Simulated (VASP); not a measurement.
# Mg2Ge (Fm-3m) in VASP: single point with B3LYP

Aim: the single point of Mg2Ge with B3LYP.

Everything below comes from runs of VASP 6.6.1. Logs are shortened: lines on timing, memory, paths and dates and some standing lists are left out, and cuts for length are marked.

### Step 1. The cell of the first run

It takes space group Fm-3m (No. 225, cubic). The conventional cell has a = 6.378 Å, b = 6.378 Å, c = 6.378 Å, α = 90.00°, β = 90.00°, γ = 90.00°. Within 3.6 Å of Mg (site symmetry -43m) lie 4 Ge at 2.76 Å and 6 Mg at 3.19 Å. Within 3.6 Å of Ge (site symmetry m-3m) lie 8 Mg at 2.76 Å.

### Step 2. Single point, B3LYP

The input, POSCAR:

```
Mg2Ge
1.0
    0.0000000000      3.1890000000      3.1890000000
    3.1890000000      0.0000000000      3.1890000000
    3.1890000000      3.1890000000      0.0000000000
Mg Ge
2 1
Direct
    0.2500000000      0.2500000000      0.2500000000
    0.7500000000      0.7500000000      0.7500000000
    0.0000000000      0.0000000000      0.0000000000
```

The input, INCAR.step1:

```
SYSTEM = Mg2Ge
PREC = Accurate
ENCUT = 520
EDIFF = 1E-5
ISMEAR = 0
SIGMA = 0.01
LREAL = .False.
LASPH = .True.
NELM = 120
ALGO = Normal
ISIF = 2
LWAVE = .True.
LCHARG = .False.
NBANDS = 16
GGA = PE
GGA_COMPAT = .False.
LUSENCCL = .False.
```

The input, INCAR.step2:

```
SYSTEM = Mg2Ge
PREC = Accurate
ENCUT = 520
EDIFF = 1E-6
ISMEAR = 0
SIGMA = 0.01
LREAL = .False.
LASPH = .True.
NELM = 120
ALGO = Normal
ISIF = 2
LWAVE = .False.
LCHARG = .False.
GGA = B3
LHFCALC = .True.
AEXX = 0.2
AGGAX = 0.72
AGGAC = 0.81
ALDAC = 0.19
PRECFOCK = Normal
NBANDS = 16
ISTART = 1
GGA_COMPAT = .False.
LUSENCCL = .False.
```

The input, KPOINTS:

```
regular mesh
0
Gamma
  6 6 6
  0 0 0
```

Potentials or basis: VASP PAW PBE potentials, release 64 (Mg, Ge_d).

Command:

```
> cat potpaw_PBE.64/Mg/POTCAR potpaw_PBE.64/Ge_d/POTCAR > POTCAR
> cp INCAR.step1 INCAR
> mpirun -np 1 vasp_std > vasp.out
> cp INCAR.step2 INCAR
> mpirun -np 1 vasp_std > vasp.out
```

OUTCAR:

```text
SYSTEM = Mg2Ge
   PREC = Accurate
   ENCUT = 520
   EDIFF = 1E-6
   ISMEAR = 0
   LREAL = .False.
   LASPH = .True.
   NELM = 120
   ISIF = 2
   GGA = B3
   LHFCALC = .True.
   AEXX = 0.2
   PRECFOCK = Normal
   ISTART = 1

 ion  position               nearest neighbor table
   1  0.250  0.250  0.250-   3 2.76   3 2.76   3 2.76   3 2.76   2 3.19   2 3.19   2 3.19   2 3.19
                             2 3.19   2 3.19
   2  0.750  0.750  0.750-   3 2.76   3 2.76   3 2.76   3 2.76   1 3.19   1 3.19   1 3.19   1 3.19
                             1 3.19   1 3.19
   3  0.000  0.000  0.000-   2 2.76   2 2.76   2 2.76   1 2.76   2 2.76   1 2.76   1 2.76   1 2.76

  LATTYP: Found a face centered cubic cell.
 ALAT       =     6.3780000000

  Lattice vectors:

 A1 = (   0.0000000000,   3.1890000000,   3.1890000000)
 A2 = (   3.1890000000,   0.0000000000,   3.1890000000)
 A3 = (   3.1890000000,   3.1890000000,   0.0000000000)

Analysis of symmetry for initial positions (statically):
=====================================================================
 Subroutine PRICEL returns:
 Original cell was already a primitive cell.

 Routine SETGRP: Setting up the symmetry group for a
 face centered cubic supercell.

 Subroutine GETGRP returns: Found 48 space group operations
 (whereof 48 operations were pure point group operations)
 out of a pool of 48 trial point group operations.

The static configuration has the point symmetry O_h .

Analysis of symmetry for dynamics (positions and initial velocities):
=====================================================================
 Subroutine PRICEL returns:
 Original cell was already a primitive cell.

 Routine SETGRP: Setting up the symmetry group for a
 face centered cubic supercell.

 Subroutine GETGRP returns: Found 48 space group operations
 (whereof 48 operations were pure point group operations)
 out of a pool of 48 trial point group operations.

The dynamic configuration has the point symmetry O_h .

 Subroutine INISYM returns: Found 48 space group operations
 (whereof 48 operations are pure point group operations),
 and found     1 'primitive' translations

----------------------------------------------------------------------------------------

                                     Primitive cell

  volume of cell :      64.8625

  direct lattice vectors                    reciprocal lattice vectors
     0.000000000  3.189000000  3.189000000    -0.156788962  0.156788962  0.156788962
     3.189000000  0.000000000  3.189000000     0.156788962 -0.156788962  0.156788962
     3.189000000  3.189000000  0.000000000     0.156788962  0.156788962 -0.156788962

  length of vectors
     4.509927050  4.509927050  4.509927050     0.271566448  0.271566448  0.271566448

  position of ions in fractional coordinates (direct lattice)
     0.250000000  0.250000000  0.250000000
     0.750000000  0.750000000  0.750000000
     0.000000000  0.000000000  0.000000000

  ion indices of the primitive-cell ions
   primitive index   ion index
                 1           1
                 2           2
                 3           3

----------------------------------------------------------------------------------------

 KPOINTS: regular mesh

Automatic generation of k-mesh.
 Grid dimensions read from file:
 generate k-points for:    6    6    6

 Generating k-lattice:

  Cartesian coordinates                     Fractional coordinates (reciprocal lattice)
    -0.026131494  0.026131494  0.026131494     0.166666667  0.000000000  0.000000000
     0.026131494 -0.026131494  0.026131494     0.000000000  0.166666667  0.000000000
     0.026131494  0.026131494 -0.026131494     0.000000000  0.000000000  0.166666667

  Length of vectors
     0.045261075  0.045261075  0.045261075

  Shift w.r.t. Gamma in fractional coordinates (k-lattice)
     0.000000000  0.000000000  0.000000000

 Subroutine IBZKPT returns following result:
 ===========================================

 Found     16 irreducible k-points:

 Following reciprocal coordinates:
            Coordinates               Weight
  0.000000  0.000000  0.000000      1.000000
  0.166667  0.000000  0.000000      8.000000
  0.333333  0.000000  0.000000      8.000000
  0.500000  0.000000  0.000000      4.000000
  0.166667  0.166667  0.000000      6.000000
  0.333333  0.166667  0.000000     24.000000
[... 8 lines left out ...]
 -0.333333  0.333333  0.166667     24.000000
 -0.333333  0.500000  0.166667     12.000000
   k-points           NKPTS =     16   k-points in BZ     NKDIM =    216   number of bands    NBANDS=     16
   number of dos      NEDOS =    301   number of ions     NIONS =      3
   total plane-waves  NPLWV =  46656
   dimension x,y,z NGX =    36 NGY =   36 NGZ =   36
   dimension x,y,z NGXF=    72 NGYF=   72 NGZF=   72
   ions per type =               2   1
   NGX,Y,Z   is equivalent  to a cutoff of  13.27, 13.27, 13.27 a.u.
   NGXF,Y,Z  is equivalent  to a cutoff of  26.54, 26.54, 26.54 a.u.
 SYSTEM =  Mg2Ge
   PREC   = accura    normal or accurate (medium, high low for compatibility)
   ISTART =      1    job   : 0-new  1-cont  2-samecut
   ICHARG =      0    charge: 1-file 2-atom 10-const
   ISPIN  =      1    spin polarized calculation?
   LNONCOLLINEAR =      F non collinear calculations
   LSORBIT =      F    spin-orbit coupling
   LASPH  =      T    aspherical Exc in radial PAW
   ENCUT  =  520.0 eV  38.22 Ry    6.18 a.u.   8.39  8.39  8.39*2*pi/ulx,y,z
   NELM   =    120;   NELMIN=  2; NELMDL=  0     # of ELM steps
   EDIFF  = 0.1E-05   stopping-criterion for ELM
   LREAL  =      F    real-space projection
   EDIFFG = 0.1E-04   stopping-criterion for IOM
   NSW    =      0    number of steps for IOM
   IBRION =     -1    ionic relax: 0-MD 1-quasi-New 2-CG
   NFREE  =      0    steps in history (QN), initial steepest desc. (CG)
   ISIF   =      2    stress and relaxation
   ISYM   =      3    0-nonsym 1-usesym 2-fastsym
   POTIM  = 0.5000    time-step for ionic-motion
   TEBEG  =    0.0;   TEEND  =   0.0 temperature during run
   PSTRESS=    0.0 pullay stress
   NELECT =      18.0000    total number of electrons
   NUPDOWN=      -1.0000    fix difference up-down
   EMIN   =  10.00;   EMAX   =-10.00  energy-range for DOS
   EFERMI =   0.00;   METHOD = LEGACY
   ISMEAR =     0;   SIGMA  =   0.01  broadening in eV -4-tet -1-fermi 0-gaus
   EFERMI_NEDOS =   21; number of points for ismear=-14 and -15
   IALGO  =     38    algorithm
   IMIX   =      1    mixing-type and parameters
     AMIX     =   0.40;   BMIX     =  1.00
     AMIX_MAG =   1.60;   BMIX_MAG =  1.00
  volume/ion in A,a.u.               =      21.62       145.90
  Fermi-wavevector in a.u.,A,eV,Ry     =   1.067828  2.017902 15.514122  1.140256
  Thomas-Fermi vector in A             =   2.203456
   LORBIT       =      0    0 simple, 1 ext, 2 COOP (PROOUT), +10 PAW based schemes
   GGA     = B3    functional components
   LHFCALC =     T    Hartree Fock is set to
   PRECFOCK=normal    Normal, Fast or Accurate (Low or Medium for compatibility)
   ENCUT4O =  -1.0   cutoff for four orbital integrals eV
   NKREDX  =     1    reduce k-point grid by
   NKREDY  =     1    reduce k-point grid by
   NKREDZ  =     1    reduce k-point grid by
   AEXX    =    0.2000 exact exchange contribution
   HFSCREEN=    0.0000 screening length (either q_TF or 0.3 A-1)
   HFSCREENC=   0.0000 screening length for correlation (either q_TF or 0.3 A-1)
   ENCUTFOCK=  -1.0 apply spherical cutoff to Coloumb kernel
   IVDW    =     0    specifies the selected vdW correction
   LEPSILON=     F    determine dielectric tensor
   LRPA    =     F    only Hartree local field effects (RPA)
 non-spin polarized calculation
 Gauss-broadening in eV      SIGMA  =   0.01
  energy-cutoff  :      520.00
  volume of cell :       64.86
 maximum number of plane-waves:      1807
 NGX is ok and might be reduce to    36
  NGX = 28; NGY = 28; NGZ = 28

 number of electron      18.0000009 magnetization

 Free energy of the ion-electron system (eV)
  ---------------------------------------------------
  ext. energy  EPLUGINS =         0.00000000
  ---------------------------------------------------
  free energy    TOTEN  =        -7.88011897 eV

  energy without entropy =       -7.88011897  energy(sigma->0) =       -7.88011897

 E-fermi :   3.4431     XC(G=0):  -7.2059

 val. band max:        3.3246437745   @ k =   0.0000   0.0000   0.0000
 cond. band min:       4.5656861380   @ k =   0.5000   0.5000   0.0000
 fundamental gap:      1.2410423636
 Fermi energy:         3.4431333189

 k-point     1 :       0.0000    0.0000    0.0000
  band No.  band energies     occupation
      1     -22.7710      2.00000
      2     -22.7710      2.00000
      3     -22.7710      2.00000
      4     -22.7556      2.00000
      5     -22.7556      2.00000
      6      -7.3938      2.00000
[... 8 lines left out ...]
     15      10.7197      0.00000
     16      10.7197      0.00000

 k-point     2 :       0.1667    0.0000    0.0000
  band No.  band energies     occupation
      1     -22.7710      2.00000
      2     -22.7708      2.00000
      3     -22.7708      2.00000
      4     -22.7555      2.00000
      5     -22.7555      2.00000
      6      -7.1451      2.00000
[... 8 lines left out ...]
     15       9.7293      0.00000
     16      10.9625      0.00000

 k-point     3 :       0.3333    0.0000    0.0000
  band No.  band energies     occupation
      1     -22.7708      2.00000
      2     -22.7702      2.00000
      3     -22.7702      2.00000
      4     -22.7553      2.00000
      5     -22.7553      2.00000
      6      -6.5057      2.00000
[... 8 lines left out ...]
     15      10.6664      0.00000
     16      10.9921      0.00000
[... 210 lines left out ...]
 k-point    15 :      -0.3333    0.3333    0.1667
  band No.  band energies     occupation
      1     -22.7705      2.00000
      2     -22.7704      2.00000
      3     -22.7692      2.00000
      4     -22.7556      2.00000
      5     -22.7549      2.00000
      6      -5.6624      2.00000
[... 8 lines left out ...]
     15      12.8591      0.00000
     16      14.1043      0.00000

 k-point    16 :      -0.3333    0.5000    0.1667
  band No.  band energies     occupation
      1     -22.7713      2.00000
      2     -22.7697      2.00000
      3     -22.7689      2.00000
      4     -22.7558      2.00000
      5     -22.7547      2.00000
      6      -5.5118      2.00000
[... 8 lines left out ...]
     15      13.4836      0.00000
     16      14.1669      0.00000

------------------------ aborting loop because EDIFF is reached ----------------------------------------

  FORCE on cell =-STRESS in cart. coord.  units (eV):
  Direction    XX          YY          ZZ          XY          YZ          ZX
  --------------------------------------------------------------------------------------
  -------------------------------------------------------------------------------------
  Total        0.2742456      0.2742456      0.2742456      0.0000000      0.0000000     -0.0000000
  in kB        6.7741796      6.7741796      6.7741796      0.0000000      0.0000000     -0.0000000
  external PRESSURE =       6.7741796 kB  Pullay stress =       0.0000000 kB

 VOLUME and BASIS-vectors are now :
 -----------------------------------------------------------------------------
  energy-cutoff  :      520.00
  volume of cell :       64.86
      direct lattice vectors                 reciprocal lattice vectors
     0.000000000  3.189000000  3.189000000    -0.156788962  0.156788962  0.156788962
     3.189000000  0.000000000  3.189000000     0.156788962 -0.156788962  0.156788962
     3.189000000  3.189000000  0.000000000     0.156788962  0.156788962 -0.156788962

 POSITION                                       TOTAL-FORCE (eV/Angst)
 -----------------------------------------------------------------------------------
      1.59450      1.59450      1.59450         0.000000      0.000000      0.000000
      4.78350      4.78350      4.78350        -0.000000     -0.000000     -0.000000
      0.00000      0.00000      0.00000        -0.000000      0.000000     -0.000000
 -----------------------------------------------------------------------------------
    total drift:                                0.000000      0.000000      0.000000

  FREE ENERGIE OF THE ION-ELECTRON SYSTEM (eV)
  ---------------------------------------------------
  free  energy   TOTEN  =        -7.8801189664 eV

  energy  without entropy=       -7.8801189664  energy(sigma->0) =       -7.88011897
```

Run time: 33 min. Hardware: 1 × NVIDIA H100 80GB with 1 thread of Intel Xeon Platinum 8481C at 2.70GHz (Sapphire Rapids), shared host; peak memory 1.2 GiB.

Results:

| Quantity | Value |
| --- | --- |
| Free energy | -7.8801 eV |
| Pressure | 0.7 GPa |
| Band gap on the k mesh | 1.24 eV (least direct gap 2.15 eV) |

Caveat: the PAW data sets were made with another functional, which shifts forces and pressure a little.
